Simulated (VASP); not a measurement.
## Nb: energy above the lowest point against volume scale, fitted and tested on a withheld row

The database entry behind the starting cell differs from later determinations by our own check (about 0.8 % long, hydrogen-cycled sample), so it need not match the best structure at ambient conditions.

System: Nb, 1 Nb in the cell, space group Im-3m. From the study “Nb: structure and properties in VASP”.

Method: r2SCAN; plane waves and PAW (Nb_sv) (VASP 6.6.1). Settings shared by all rows: PAW datasets (Nb_sv), PAW release PBE 64, 8×8×8 k-mesh, ENCUT 400 eV, ISMEAR 1, SIGMA 0.2 eV. Spin-orbit coupling is left out; it would split some degenerate bands. The k-sampling is coarse for a metal, so the Fermi level, pressures and the shape of the cell carry errors. All values are for a static lattice at zero temperature.

Computed values, one withheld:

| volume scale | energy above the lowest point (meV/atom) |
| --- | --- |
| 0.94 | 44.79 |
| 0.96 | 20.06 |
| 0.98 | 5.52 |
| 1 | 0.00 |
| 1.02 | ? |
| 1.04 | 13.71 |
| 1.06 | 31.46 |

Q: What energy above the lowest point should the row at volume scale = 1.02 hold? Fit a suitable law to the other rows.

**Law.** Energy against volume follows the Birch–Murnaghan form, which is a polynomial in the Eulerian strain: third order, a cubic in t = (V/1)^(−2/3) − 1. In symbols, E = c0 + c1 t + c2 t² + c3 t³, with energy above the lowest point in meV/atom.

**Fit.** Least squares on 6 rows gives c0 = 0.029679, c1 = 82.695, c2 = 23559.3 and c3 = -6881.87.

| volume scale | t | computed | fit | computed − fit |
| --- | --- | --- | --- | --- |
| 0.94 | 0.042113 | 44.79 | 44.781 | 0.009 |
| 0.96 | 0.027588 | 20.06 | 20.098 | -0.038 |
| 0.98 | 0.01356 | 5.52 | 5.465 | 0.055 |
| 1 | 0 | 0.00 | 0.030 | -0.030 |
| 1.04 | -0.025808 | 13.71 | 13.706 | 0.004 |
| 1.06 | -0.038101 | 31.46 | 31.460 | 0.000 |

The slope vanishes at t = -0.001754, so the minimum lies at V = 1 × (1 + t)^(−3/2) = 1.003.

**Prediction.** At volume scale = 1.02, t = -0.013115, so the law predicts 3.013 meV/atom. The computed value is 3.06 meV/atom, 0.047 above the prediction. The row lies between fitted rows, so this is an interpolation. The miss is 1.6 times the rms residual of the fit, 0.030.

Measured cost of this study's runs, whether or not they are used above (VASP, SCF, r2SCAN, Nb, 1 atom, k-mesh 8×8×8, cutoff 400 eV): 6 runs, 12 to 14 s each, on 2 MPI ranks of Intel Xeon Platinum 8259CL at 2.50GHz (Skylake/Cascade Lake), shared host.

[Hosts, paths, dates, database ids (printed as entryN), source tags and the programs' standing remarks are cut or masked in the printed files.]

[A measured line is paired with the nearest computed mode of its activity, which favours agreement.]

[In band tables of VASP the shares of atoms and orbitals are scaled to a sum of 1 inside the atoms' spheres.]
